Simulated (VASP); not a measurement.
# Pa (P-1) in VASP: single point with BLYP+D4

Aim: the single point of Pa with BLYP+D4.

Everything below comes from runs of VASP 6.6.1. Logs are shortened: lines on timing, memory, paths and dates and some standing lists are left out, and cuts for length are marked.

## Step 1: The cell of the first run

The typed cell holds 1 atom: a = 3.284 Å, b = 3.238 Å, c = 3.158 Å, α = 103.31°, β = 105.30°, γ = 120.89°.

## Step 2: Single point, BLYP+D4, non-collinear spin, zero start, spin-orbit coupling (the cell strained at random)

Contents of INCAR:

```
PREC = Accurate
ENCUT = 520
EDIFF = 1E-7
ISMEAR = -1
SIGMA = 0.05
LREAL = False
LASPH = True
NELM = 150
ALGO = Normal
ISIF = 2
LWAVE = False
LCHARG = False
LNONCOLLINEAR = True
MAGMOM = 0 0 0
LORBIT = 11
LSORBIT = True
GGA_COMPAT = False
LORBMOM = True
LMAXMIX = 6
GGA = B5
ALDAX = 1.0
AGGAX = 1.0
AGGAC = 1.0
ALDAC = 0.0
IVDW = 13
VDW_S6 = 1.0
VDW_S8 = 2.34076671
VDW_A1 = 0.44488865
VDW_A2 = 4.0933009
NBANDS = 24
```

Contents of KPOINTS:

```
regular mesh
0
Gamma
  8 8 7
```

Contents of POSCAR:

```
Pa
1.0
   -2.0246670000      2.0056870000      1.6314160000
    2.0167790000     -1.9759790000      1.5858430000
    1.9517100000      1.9030220000     -1.5954050000
Pa
1
Direct
   -0.0494840000     -0.0110050000     -0.0117790000
```

Potentials or basis: VASP PAW PBE potentials, release 64 (Pa).

The run is started by

```console
cat potpaw_PBE.64/Pa/POTCAR > POTCAR
mpirun -np 1 vasp_ncl > vasp.out
```

OUTCAR:

```text
PREC = Accurate
   ENCUT = 520
   EDIFF = 1E-7
   ISMEAR = -1
   LREAL = False
   LASPH = True
   NELM = 150
   ISIF = 2
   LNONCOLLINEAR = True
   LORBIT = 11
   LSORBIT = True
   GGA = B5
   IVDW = 13

 ion  position               nearest neighbor table
   1  0.951  0.989  0.988-

  LATTYP: Found a triclinic cell.
 ALAT       =     5.0968177131
 B/A-ratio  =     0.6249020258
 C/A-ratio  =     1.1131528995
 COS(alpha) =     0.0047842950
 COS(beta)  =     0.5544344687
 COS(gamma) =     0.7895765448

  Lattice vectors:

 A1 = (  -3.9606010000,   0.0432490000,  -3.2076970000)
 A2 = (  -1.9438220000,  -1.9327300000,  -1.6218540000)
 A3 = (  -4.0414460000,   3.9816660000,   0.0455730000)

Analysis of symmetry for initial positions (statically):
=====================================================================
 Subroutine PRICEL returns:
 Original cell was already a primitive cell.

 Routine SETGRP: Setting up the symmetry group for a
 triclinic supercell.

 Subroutine GETGRP returns: Found  2 space group operations
 (whereof  1 operations were pure point group operations)
 out of a pool of  2 trial point group operations.

The static configuration has the point symmetry C_1 .
 The point group associated with its full space group is S_2 .

Analysis of symmetry for dynamics (positions and initial velocities):
=====================================================================
 Subroutine PRICEL returns:
 Original cell was already a primitive cell.

 Routine SETGRP: Setting up the symmetry group for a
 triclinic supercell.

 Subroutine GETGRP returns: Found  2 space group operations
 (whereof  1 operations were pure point group operations)
 out of a pool of  2 trial point group operations.

The dynamic configuration has the point symmetry C_1 .
 The point group associated with its full space group is S_2 .

Analysis of structural, dynamic, and magnetic symmetry:
=====================================================================
 Subroutine PRICEL returns:
 Original cell was already a primitive cell.

 Routine SETGRP: Setting up the symmetry group for a
 triclinic supercell.

 Subroutine GETGRP returns: Found  2 space group operations
 (whereof  1 operations were pure point group operations)
 out of a pool of  2 trial point group operations.

The overall configuration has the point symmetry C_1 .
 The point group associated with its full space group is S_2 .

 Subroutine INISYM returns: Found  2 space group operations
 (whereof  1 operations are pure point group operations),
 and found     1 'primitive' translations

----------------------------------------------------------------------------------------

                                     Primitive cell

  volume of cell :      24.9417

  direct lattice vectors                    reciprocal lattice vectors
    -2.024667000  2.005687000  1.631416000     0.005396287  0.253097458  0.308499734
     2.016779000 -1.975979000  1.585843000     0.252769440  0.001848828  0.311426255
     1.951710000  1.903022000 -1.595405000     0.256772566  0.260648044 -0.001777261

  length of vectors
     3.283835405  3.238331139  3.158477762     0.399073338  0.401101134  0.365886202

  position of ions in fractional coordinates (direct lattice)
     0.950516000  0.988995000  0.988221000

  ion indices of the primitive-cell ions
   primitive index   ion index
                 1           1

----------------------------------------------------------------------------------------

 KPOINTS: regular mesh

Automatic generation of k-mesh.
 Grid dimensions read from file:
 generate k-points for:    8    8    7

 Generating k-lattice:

  Cartesian coordinates                     Fractional coordinates (reciprocal lattice)
     0.000674536  0.031637182  0.038562467     0.125000000  0.000000000 -0.000000000
     0.031596180  0.000231103  0.038928282     0.000000000  0.125000000 -0.000000000
     0.036681795  0.037235435 -0.000253894     0.000000000  0.000000000  0.142857143

  Length of vectors
     0.049884167  0.050137642  0.052269457

  Shift w.r.t. Gamma in fractional coordinates (k-lattice)
     0.000000000  0.000000000  0.000000000

 Subroutine IBZKPT returns following result:
 ===========================================

 Found    226 irreducible k-points:

 Following reciprocal coordinates:
            Coordinates               Weight
  0.000000  0.000000  0.000000      1.000000
  0.125000 -0.000000  0.000000      2.000000
  0.250000 -0.000000  0.000000      2.000000
  0.375000 -0.000000 -0.000000      2.000000
  0.500000 -0.000000  0.000000      1.000000
 -0.000000  0.125000  0.000000      2.000000
[... 16 lines left out ...]
  0.125000  0.375000  0.000000      2.000000
  0.250000  0.375000  0.000000      2.000000
 [... further k-points ...]
   k-points           NKPTS =    226   k-points in BZ     NKDIM =    226   number of bands    NBANDS=     24
   number of dos      NEDOS =    301   number of ions     NIONS =      1
   total plane-waves  NPLWV =  13824
   dimension x,y,z NGX =    24 NGY =   24 NGZ =   24
   dimension x,y,z NGXF=    48 NGYF=   48 NGZF=   48
   ions per type =               1
   NGX,Y,Z   is equivalent  to a cutoff of  12.15, 12.32, 12.63 a.u.
   NGXF,Y,Z  is equivalent  to a cutoff of  24.30, 24.64, 25.26 a.u.
 SYSTEM =  unknown system
   PREC   = accura    normal or accurate (medium, high low for compatibility)
   ISTART =      0    job   : 0-new  1-cont  2-samecut
   ICHARG =      2    charge: 1-file 2-atom 10-const
   ISPIN  =      1    spin polarized calculation?
   LNONCOLLINEAR =      T non collinear calculations
   LSORBIT =      T    spin-orbit coupling
   LASPH  =      T    aspherical Exc in radial PAW
   ENCUT  =  520.0 eV  38.22 Ry    6.18 a.u.   6.11  6.02  5.87*2*pi/ulx,y,z
   NELM   =    150;   NELMIN=  2; NELMDL= -5     # of ELM steps
   EDIFF  = 0.1E-06   stopping-criterion for ELM
   LREAL  =      F    real-space projection
   EDIFFG = 0.1E-05   stopping-criterion for IOM
   NSW    =      0    number of steps for IOM
   IBRION =     -1    ionic relax: 0-MD 1-quasi-New 2-CG
   NFREE  =      0    steps in history (QN), initial steepest desc. (CG)
   ISIF   =      2    stress and relaxation
   ISYM   =      2    0-nonsym 1-usesym 2-fastsym
   POTIM  = 0.5000    time-step for ionic-motion
   TEBEG  =    0.0;   TEEND  =   0.0 temperature during run
   PSTRESS=    0.0 pullay stress
   NELECT =      13.0000    total number of electrons
   NUPDOWN=      -1.0000    fix difference up-down
   EMIN   =  10.00;   EMAX   =-10.00  energy-range for DOS
   EFERMI =   0.00;   METHOD = LEGACY
   ISMEAR =    -1;   SIGMA  =   0.05  broadening in eV -4-tet -1-fermi 0-gaus
   EFERMI_NEDOS =   21; number of points for ismear=-14 and -15
   IALGO  =     38    algorithm
   IMIX   =      4    mixing-type and parameters
     AMIX     =   0.40;   BMIX     =  1.00
     AMIX_MAG =   1.60;   BMIX_MAG =  1.00
  volume/ion in A,a.u.               =      24.94       168.32
  Fermi-wavevector in a.u.,A,eV,Ry     =   1.317490  2.489694 23.616702  1.735779
  Thomas-Fermi vector in A             =   2.447527
   LORBIT       =     11    0 simple, 1 ext, 2 COOP (PROOUT), +10 PAW based schemes
   GGA     = B5    functional components
   LHFCALC =     F    Hartree Fock is set to
   AEXX    =    0.0000 exact exchange contribution
   IVDW    =    13    specifies the selected vdW correction
   LEPSILON=     F    determine dielectric tensor
   LRPA    =     F    only Hartree local field effects (RPA)
  energy-cutoff  :      520.00
  volume of cell :       24.94
 maximum number of plane-waves:      1378
   NGX = 13   NGY = 11   NGZ = 11

 number of electron      13.0000000 magnetization       0.0002008      0.0000290      0.0000400

 number of electron      13.0000000 magnetization       0.0198888     -0.0024134     -0.0038970

 Free energy of the ion-electron system (eV)
  ---------------------------------------------------
  ext. energy  EPLUGINS =         0.00000000
  ---------------------------------------------------
  free energy    TOTEN  =        -9.92058636 eV

  energy without entropy =       -9.89719469  energy(sigma->0) =       -9.90889052

 E-fermi :  13.4415     XC(G=0): -11.5070

 val. band max:       13.4402390405   @ k =  -0.0000   0.5000   0.0000
 cond. band min:      13.4415939292   @ k =  -0.2500  -0.1250   0.4286
 fundamental gap:      0.0013548887
 Fermi energy:        13.4414745875

 k-point     1 :       0.0000    0.0000    0.0000
  band No.  band energies     occupation
      1     -28.4194      1.00000
      2     -28.4034      1.00000
      3      -8.5667      1.00000
      4      -8.5650      1.00000
      5      -0.8969      1.00000
      6      -0.8952      1.00000
[... 16 lines left out ...]
     23      15.8292      0.00000
     24      15.8319      0.00000

 k-point     2 :       0.1250   -0.0000    0.0000
  band No.  band energies     occupation
      1     -28.3398      1.00000
      2     -28.3236      1.00000
      3      -8.7661      1.00000
      4      -8.7642      1.00000
      5      -1.3860      1.00000
      6      -1.3839      1.00000
[... 16 lines left out ...]
     23      15.6124      0.00000
     24      15.6172      0.00000
[... 565 lines left out ...]
     23      15.7199      0.00000
     24      15.7258      0.00000

 k-point    24 :       0.2500    0.3750    0.0000
  band No.  band energies     occupation
      1     -27.8248      1.00000
      2     -27.8080      1.00000
      3      -9.9861      1.00000
      4      -9.9838      1.00000
      5      -4.0776      1.00000
      6      -4.0744      1.00000
[... 16 lines left out ...]
     23      15.6898      0.00000
     24      15.6937      0.00000

 [... further k-points ...]

------------------------ aborting loop because EDIFF is reached ----------------------------------------

  DFT-D4 for vdW energy calculation

  Edisp (eV):   -1.15758

  FORCE on cell =-STRESS in cart. coord.  units (eV):
  Direction    XX          YY          ZZ          XY          YZ          ZX
  --------------------------------------------------------------------------------------
  -------------------------------------------------------------------------------------
  Total      -0.05850    -0.04411    -0.08126     0.15788    -0.01800     0.08846
  in kB      -3.75810    -2.83376    -5.21979    10.14140    -1.15657     5.68254
  external pressure =       -3.94 kB  Pullay stress =        0.00 kB

 VOLUME and BASIS-vectors are now :
 -----------------------------------------------------------------------------
  energy-cutoff  :      520.00
  volume of cell :       24.94
      direct lattice vectors                 reciprocal lattice vectors
    -2.024667000  2.005687000  1.631416000     0.005396287  0.253097458  0.308499734
     2.016779000 -1.975979000  1.585843000     0.252769440  0.001848828  0.311426255
     1.951710000  1.903022000 -1.595405000     0.256772566  0.260648044 -0.001777261

 POSITION                                       TOTAL-FORCE (eV/Angst)
 -----------------------------------------------------------------------------------
      1.99883      1.83281      1.54247         0.000000      0.000000      0.000000
 -----------------------------------------------------------------------------------
    total drift:                               -0.000000     -0.000001     -0.000000

  FREE ENERGIE OF THE ION-ELECTRON SYSTEM (eV)
  ---------------------------------------------------
  free  energy   TOTEN  =       -11.0781709809 eV

  energy  without entropy=      -11.0547793086  energy(sigma->0) =      -11.06647514

 orbital moment (x)

 # of ion     p       d       f       tot
 ------------------------------------------------
  1        -0.000  -0.000  -0.005  -0.005
 ------------------------------------------------
           -0.000  -0.000  -0.005  -0.005

 orbital moment (y)

 # of ion     p       d       f       tot
 ------------------------------------------------
  1        -0.000  -0.000   0.000   0.000
 ------------------------------------------------
           -0.000  -0.000   0.000   0.000

 orbital moment (z)

 # of ion     p       d       f       tot
 ------------------------------------------------
  1         0.000   0.000   0.001   0.002
 ------------------------------------------------
            0.000   0.000   0.001   0.002

 Spin-Orbit-Coupling matrix elements

 Ion:    1  E_soc:     -4.4027106
 l=   1
     0.0000000    -0.7011784    -0.6951854
    -0.7011784     0.0000000    -0.7005803
    -0.6951854    -0.7005803     0.0000000
 l=   2
     0.0000000    -0.0023294     0.0000000    -0.0022621    -0.0128472
    -0.0023294     0.0000000    -0.0079443    -0.0027234    -0.0033664
     0.0000000    -0.0079443     0.0000000    -0.0079033     0.0000000
    -0.0022621    -0.0027234    -0.0079033     0.0000000    -0.0033039
    -0.0128472    -0.0033664     0.0000000    -0.0033039     0.0000000
 l=   3
     0.0000000    -0.0020153     0.0000000     0.0000000     0.0000000    -0.0014970    -0.0141119
    -0.0020153     0.0000000    -0.0036026     0.0000000    -0.0035571    -0.0028937    -0.0020064
     0.0000000    -0.0036026     0.0000000    -0.0089167    -0.0022495    -0.0053041     0.0000000
     0.0000000     0.0000000    -0.0089167     0.0000000    -0.0087489     0.0000000     0.0000000
     0.0000000    -0.0035571    -0.0022495    -0.0087489     0.0000000    -0.0052337     0.0000000
    -0.0014970    -0.0028937    -0.0053041     0.0000000    -0.0052337     0.0000000    -0.0015946
    -0.0141119    -0.0020064     0.0000000     0.0000000     0.0000000    -0.0015946     0.0000000

 total charge

# of ion       s       p       d       f       tot
--------------------------------------------------
    1        2.225   5.830   1.719   1.419  11.193

 magnetization (x)

# of ion       s       p       d       f       tot
--------------------------------------------------
    1        0.001   0.001   0.001   0.015   0.018

 magnetization (y)

# of ion       s       p       d       f       tot
--------------------------------------------------
    1       -0.000  -0.000  -0.000  -0.002  -0.002

 magnetization (z)

# of ion       s       p       d       f       tot
--------------------------------------------------
    1       -0.000  -0.000  -0.000  -0.003  -0.004
```

It took 2.2 min on 1 thread of Intel Xeon 6975P-C (Granite Rapids), shared host; peak memory 0.37 GiB.

Results:

| Item | Value |
| --- | --- |
| Free energy | -11.0782 eV |
| Pressure | -0.4 GPa |
| Net moment | 0.02 μB per cell |
| Valence electrons inside the program's atomic spheres | Pa 11.19 |
| Dispersion energy per atom | -1.158 eV |

Stress tensor (GPa, compression positive):
```
-0.38  1.01  0.57
 1.01 -0.28 -0.12
 0.57 -0.12 -0.52
```

Moments on the atoms (μB; x, y, z):
```
Pa  0.02 0.00 0.00
```

Caveat: the cell differs from its parent crystal (the cell strained at random); the dispersion term is far too large for a dense solid, which distorts pressure and volume; the PAW data sets were made with another functional, which shifts forces and pressure a little.
